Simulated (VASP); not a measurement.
# YPd3 (Pm-3m) in VASP: further runs

The runs below take YPd3 through single point, with r2SCAN+D3(BJ).

Everything below comes from runs of VASP 6.6.1. Logs are shortened: lines on timing, memory, paths and dates and some standing lists are left out, and cuts for length are marked.

**1. The cell of the first run**

It takes space group Pm-3m (No. 221, cubic). Conventional cell: a = 4.068 Å, b = 4.068 Å, c = 4.068 Å, α = 90.00°, β = 90.00°, γ = 90.00°. Within 3.8 Å of Y (site symmetry m-3m) lie 12 Pd at 2.88 Å. Pd (site symmetry 4/mmm) has 4 Y at 2.88 Å and 8 Pd at 2.88 Å within 3.8 Å.

**2. Single point, r2SCAN+D3(BJ)**

The input, POSCAR:

```
YPd3
1.0
    4.0680000000      0.0000000000      0.0000000000
    0.0000000000      4.0680000000      0.0000000000
    0.0000000000      0.0000000000      4.0680000000
Y Pd
1 3
Direct
    0.0000000000      0.0000000000      0.0000000000
    0.0000000000      0.5000000000      0.5000000000
    0.5000000000      0.0000000000      0.5000000000
    0.5000000000      0.5000000000      0.0000000000
```

The input, INCAR.step1:

```
PREC = Accurate
ENCUT = 520
ISMEAR = 1
SIGMA = 0.1
LREAL = False
LASPH = True
NELM = 100
NBANDS = 28
GGA = PE
ALGO = Normal
EDIFF = 1E-4
LWAVE = True
LCHARG = False
```

The input, INCAR.step2:

```
PREC = Accurate
ENCUT = 520
EDIFF = 1E-6
ISMEAR = 1
SIGMA = 0.1
LREAL = False
LASPH = True
NELM = 100
ALGO = Normal
ISIF = 2
LWAVE = False
LCHARG = False
METAGGA = R2SCAN
LMIXTAU = True
IVDW = 12
VDW_S6 = 1.0
VDW_S8 = 0.78981345
VDW_A1 = 0.49484001
VDW_A2 = 5.73083694
NBANDS = 28
ISTART = 1
```

The input, KPOINTS:

```
regular mesh
0
Gamma
  11 11 11
```

Potentials or basis: VASP PAW PBE potentials, release 64 (Y_sv, Pd).

Launch:

```
cat potpaw_PBE.64/Y_sv/POTCAR potpaw_PBE.64/Pd/POTCAR > POTCAR
cp INCAR.step1 INCAR
mpirun -np 1 vasp_std > vasp.out
cp INCAR.step2 INCAR
mpirun -np 1 vasp_std > vasp.out
```

OUTCAR:

```text
PREC = Accurate
   ENCUT = 520
   EDIFF = 1E-6
   ISMEAR = 1
   LREAL = False
   LASPH = True
   NELM = 100
   ISIF = 2
   METAGGA = R2SCAN
   IVDW = 12
   ISTART = 1
 IVDW          = 12

 ion  position               nearest neighbor table
   1  0.000  0.000  0.000-   2 2.88   3 2.88   4 2.88   2 2.88   3 2.88   2 2.88   4 2.88   2 2.88
                             3 2.88   4 2.88   3 2.88   4 2.88
   2  0.000  0.500  0.500-   1 2.88   3 2.88   4 2.88   1 2.88   4 2.88   1 2.88   3 2.88   1 2.88
                             3 2.88   4 2.88   4 2.88   3 2.88
   3  0.500  0.000  0.500-   1 2.88   2 2.88   4 2.88   1 2.88   4 2.88   2 2.88   4 2.88   4 2.88
                             1 2.88   2 2.88   1 2.88   2 2.88
   4  0.500  0.500  0.000-   1 2.88   2 2.88   3 2.88   2 2.88   3 2.88   1 2.88   3 2.88   3 2.88
                             1 2.88   2 2.88   2 2.88   1 2.88

  LATTYP: Found a simple cubic cell.
 ALAT       =     4.0680000000

  Lattice vectors:

 A1 = (   4.0680000000,   0.0000000000,   0.0000000000)
 A2 = (   0.0000000000,   4.0680000000,   0.0000000000)
 A3 = (   0.0000000000,   0.0000000000,   4.0680000000)

Analysis of symmetry for initial positions (statically):
=====================================================================
 Subroutine PRICEL returns:
 Original cell was already a primitive cell.

 Routine SETGRP: Setting up the symmetry group for a
 simple cubic supercell.

 Subroutine GETGRP returns: Found 48 space group operations
 (whereof 48 operations were pure point group operations)
 out of a pool of 48 trial point group operations.

The static configuration has the point symmetry O_h .

Analysis of symmetry for dynamics (positions and initial velocities):
=====================================================================
 Subroutine PRICEL returns:
 Original cell was already a primitive cell.

 Routine SETGRP: Setting up the symmetry group for a
 simple cubic supercell.

 Subroutine GETGRP returns: Found 48 space group operations
 (whereof 48 operations were pure point group operations)
 out of a pool of 48 trial point group operations.

The dynamic configuration has the point symmetry O_h .

 Subroutine INISYM returns: Found 48 space group operations
 (whereof 48 operations are pure point group operations),
 and found     1 'primitive' translations

----------------------------------------------------------------------------------------

                                     Primitive cell

  volume of cell :      67.3198

  direct lattice vectors                    reciprocal lattice vectors
     4.068000000  0.000000000  0.000000000     0.245821042  0.000000000  0.000000000
     0.000000000  4.068000000  0.000000000     0.000000000  0.245821042  0.000000000
     0.000000000  0.000000000  4.068000000     0.000000000  0.000000000  0.245821042

  length of vectors
     4.068000000  4.068000000  4.068000000     0.245821042  0.245821042  0.245821042

  position of ions in fractional coordinates (direct lattice)
     0.000000000  0.000000000  0.000000000
     0.000000000  0.500000000  0.500000000
     0.500000000  0.000000000  0.500000000
     0.500000000  0.500000000  0.000000000

  ion indices of the primitive-cell ions
   primitive index   ion index
                 1           1
                 2           2
                 3           3
                 4           4

----------------------------------------------------------------------------------------

 KPOINTS: regular mesh

Automatic generation of k-mesh.
 Grid dimensions read from file:
 generate k-points for:   11   11   11

 Generating k-lattice:

  Cartesian coordinates                     Fractional coordinates (reciprocal lattice)
     0.022347367  0.000000000  0.000000000     0.090909091  0.000000000  0.000000000
     0.000000000  0.022347367  0.000000000     0.000000000  0.090909091  0.000000000
     0.000000000  0.000000000  0.022347367     0.000000000  0.000000000  0.090909091

  Length of vectors
     0.022347367  0.022347367  0.022347367

  Shift w.r.t. Gamma in fractional coordinates (k-lattice)
     0.000000000  0.000000000  0.000000000

 Subroutine IBZKPT returns following result:
 ===========================================

 Found     56 irreducible k-points:

 Following reciprocal coordinates:
            Coordinates               Weight
  0.000000  0.000000  0.000000      1.000000
  0.090909  0.000000  0.000000      6.000000
  0.181818  0.000000  0.000000      6.000000
  0.272727  0.000000  0.000000      6.000000
  0.363636  0.000000  0.000000      6.000000
  0.454545  0.000000  0.000000      6.000000
[... 16 lines left out ...]
  0.181818  0.090909  0.090909     24.000000
  0.272727  0.090909  0.090909     24.000000
 [... further k-points ...]
   k-points           NKPTS =     56   k-points in BZ     NKDIM =     56   number of bands    NBANDS=     28
   number of dos      NEDOS =    301   number of ions     NIONS =      4
   total plane-waves  NPLWV =  27000
   dimension x,y,z NGX =    30 NGY =   30 NGZ =   30
   dimension x,y,z NGXF=    60 NGYF=   60 NGZF=   60
   ions per type =               1   3
   NGX,Y,Z   is equivalent  to a cutoff of  12.26, 12.26, 12.26 a.u.
   NGXF,Y,Z  is equivalent  to a cutoff of  24.52, 24.52, 24.52 a.u.
 SYSTEM =  unknown system
   PREC   = accura    normal or accurate (medium, high low for compatibility)
   ISTART =      1    job   : 0-new  1-cont  2-samecut
   ICHARG =      0    charge: 1-file 2-atom 10-const
   ISPIN  =      1    spin polarized calculation?
   LNONCOLLINEAR =      F non collinear calculations
   LSORBIT =      F    spin-orbit coupling
   LASPH  =      T    aspherical Exc in radial PAW
   ENCUT  =  520.0 eV  38.22 Ry    6.18 a.u.   7.56  7.56  7.56*2*pi/ulx,y,z
   NELM   =    100;   NELMIN=  2; NELMDL=  0     # of ELM steps
   EDIFF  = 0.1E-05   stopping-criterion for ELM
   LREAL  =      F    real-space projection
   EDIFFG = 0.1E-04   stopping-criterion for IOM
   NSW    =      0    number of steps for IOM
   IBRION =     -1    ionic relax: 0-MD 1-quasi-New 2-CG
   NFREE  =      0    steps in history (QN), initial steepest desc. (CG)
   ISIF   =      2    stress and relaxation
   ISYM   =      2    0-nonsym 1-usesym 2-fastsym
   POTIM  = 0.5000    time-step for ionic-motion
   TEBEG  =    0.0;   TEEND  =   0.0 temperature during run
   PSTRESS=    0.0 pullay stress
   NELECT =      41.0000    total number of electrons
   NUPDOWN=      -1.0000    fix difference up-down
   EMIN   =  10.00;   EMAX   =-10.00  energy-range for DOS
   EFERMI =   0.00;   METHOD = LEGACY
   ISMEAR =     1;   SIGMA  =   0.10  broadening in eV -4-tet -1-fermi 0-gaus
   EFERMI_NEDOS =   21; number of points for ismear=-14 and -15
   IALGO  =     38    algorithm
   IMIX   =      4    mixing-type and parameters
     AMIX     =   0.40;   BMIX     =  1.00
     AMIX_MAG =   1.60;   BMIX_MAG =  1.00
  volume/ion in A,a.u.               =      16.83       113.57
  Fermi-wavevector in a.u.,A,eV,Ry     =   1.387677  2.622330 26.200038  1.925648
  Thomas-Fermi vector in A             =   2.511876
   LORBIT       =      0    0 simple, 1 ext, 2 COOP (PROOUT), +10 PAW based schemes
   METAGGA = R2SCAN    functional components
   LHFCALC =     F    Hartree Fock is set to
   AEXX    =    0.0000 exact exchange contribution
   IVDW    =    12    specifies the selected vdW correction
   LEPSILON=     F    determine dielectric tensor
   LRPA    =     F    only Hartree local field effects (RPA)
 non-spin polarized calculation
 Methfessel and Paxton  Order N= 1 SIGMA  =   0.10
  energy-cutoff  :      520.00
  volume of cell :       67.32
 maximum number of plane-waves:      1839
   NGX = 15   NGY = 15   NGZ = 15

 number of electron      41.0000000 magnetization

 Free energy of the ion-electron system (eV)
  ---------------------------------------------------
  ext. energy  EPLUGINS =         0.00000000
  ---------------------------------------------------
  free energy    TOTEN  =       -92.69078050 eV

  energy without entropy =      -92.69130919  energy(sigma->0) =      -92.69095673

 E-fermi :   7.8371     XC(G=0): -13.2720

 val. band max:        7.8319622598   @ k =   0.4545   0.2727   0.2727
 cond. band min:       7.8497620883   @ k =   0.3636   0.1818   0.1818
 fundamental gap:      0.0177998285
 Fermi energy:         7.8371496704

 k-point     1 :       0.0000    0.0000    0.0000
  band No.  band energies     occupation
      1     -35.3935      2.00000
      2     -14.7832      2.00000
      3     -14.7832      2.00000
      4     -14.7832      2.00000
      5       1.4365      2.00000
      6       2.8595      2.00000
[... 20 lines left out ...]
     27      14.1332      0.00000
     28      14.1332      0.00000

 k-point     2 :       0.0909    0.0000    0.0000
  band No.  band energies     occupation
      1     -35.3929      2.00000
      2     -14.7952      2.00000
      3     -14.7844      2.00000
      4     -14.7844      2.00000
      5       1.5430      2.00000
      6       2.9193      2.00000
[... 20 lines left out ...]
     27      14.2453      0.00000
     28      14.2453      0.00000

 k-point     3 :       0.1818    0.0000    0.0000
  band No.  band energies     occupation
      1     -35.3912      2.00000
      2     -14.8273      2.00000
      3     -14.7877      2.00000
      4     -14.7877      2.00000
      5       1.8528      2.00000
      6       3.0847      2.00000
[... 20 lines left out ...]
     27      14.6669      0.00000
     28      14.6669      0.00000

 k-point     4 :       0.2727    0.0000    0.0000
  band No.  band energies     occupation
      1     -35.3890      2.00000
      2     -14.8689      2.00000
      3     -14.7920      2.00000
      4     -14.7920      2.00000
      5       2.3338      2.00000
      6       3.3156      2.00000
[... 578 lines left out ...]
     27      14.1057      0.00000
     28      14.7710      0.00000

 k-point    23 :       0.1818    0.0909    0.0909
  band No.  band energies     occupation
      1     -35.3902      2.00000
      2     -14.8299      2.00000
      3     -14.8003      2.00000
      4     -14.7960      2.00000
      5       2.0433      2.00000
      6       3.2050      2.00000
[... 20 lines left out ...]
     27      14.7187      0.00000
     28      15.1101      0.00000

 k-point    24 :       0.2727    0.0909    0.0909
  band No.  band energies     occupation
      1     -35.3881      2.00000
      2     -14.8681      2.00000
      3     -14.8047      2.00000
      4     -14.7991      2.00000
      5       2.5006      2.00000
      6       3.4295      2.00000
[... 20 lines left out ...]
     27      15.4687      0.00000
     28      15.6027      0.00000

 [... further k-points ...]

------------------------ aborting loop because EDIFF is reached ----------------------------------------

 Edisp (eV)   -1.14474

 E8    (eV) :    -0.4261

  FORCE on cell =-STRESS in cart. coord.  units (eV):
  Direction    XX          YY          ZZ          XY          YZ          ZX
  --------------------------------------------------------------------------------------
  -------------------------------------------------------------------------------------
  Total       0.28408     0.28408     0.28408    -0.00000     0.00000    -0.00000
  in kB       6.76104     6.76104     6.76104    -0.00000     0.00000    -0.00000
  external pressure =        6.76 kB  Pullay stress =        0.00 kB

 VOLUME and BASIS-vectors are now :
 -----------------------------------------------------------------------------
  energy-cutoff  :      520.00
  volume of cell :       67.32
      direct lattice vectors                 reciprocal lattice vectors
     4.068000000  0.000000000  0.000000000     0.245821042  0.000000000  0.000000000
     0.000000000  4.068000000  0.000000000     0.000000000  0.245821042  0.000000000
     0.000000000  0.000000000  4.068000000     0.000000000  0.000000000  0.245821042

 POSITION                                       TOTAL-FORCE (eV/Angst)
 -----------------------------------------------------------------------------------
      0.00000      0.00000      0.00000         0.000000      0.000000      0.000000
      0.00000      2.03400      2.03400         0.000000      0.000000      0.000000
      2.03400      0.00000      2.03400         0.000000      0.000000      0.000000
      2.03400      2.03400      0.00000         0.000000      0.000000      0.000000
 -----------------------------------------------------------------------------------
    total drift:                                0.000000      0.000000     -0.000000

  FREE ENERGIE OF THE ION-ELECTRON SYSTEM (eV)
  ---------------------------------------------------
  free  energy   TOTEN  =       -93.8355215595 eV

  energy  without entropy=      -93.8360502487  energy(sigma->0) =      -93.83569779
```

Wall time 5.6 min (1 thread of Oxide Virtual Turin-like, shared host); peak memory 0.22 GiB.

Results:

- Free energy: -93.8355 eV
- Pressure: 0.7 GPa
- Dispersion energy per atom: -0.286 eV

Levels at points of the mesh, in eV from the Fermi level:
```
           k point  band 16  band 17  band 18  band 19  band 20  band 21  band 22  band 23  band 24  band 25
(0.00, 0.00, 0.00)    -1.02    -0.48     0.02     0.02     0.02     3.86     3.86     3.86     3.97     3.97
```

Caveat: three body term missing; the PAW data sets were made with another functional, which shifts forces and pressure a little; pairwise dispersion overbinds metals, which lowers pressure and volume.

[end of part 1 of 2]
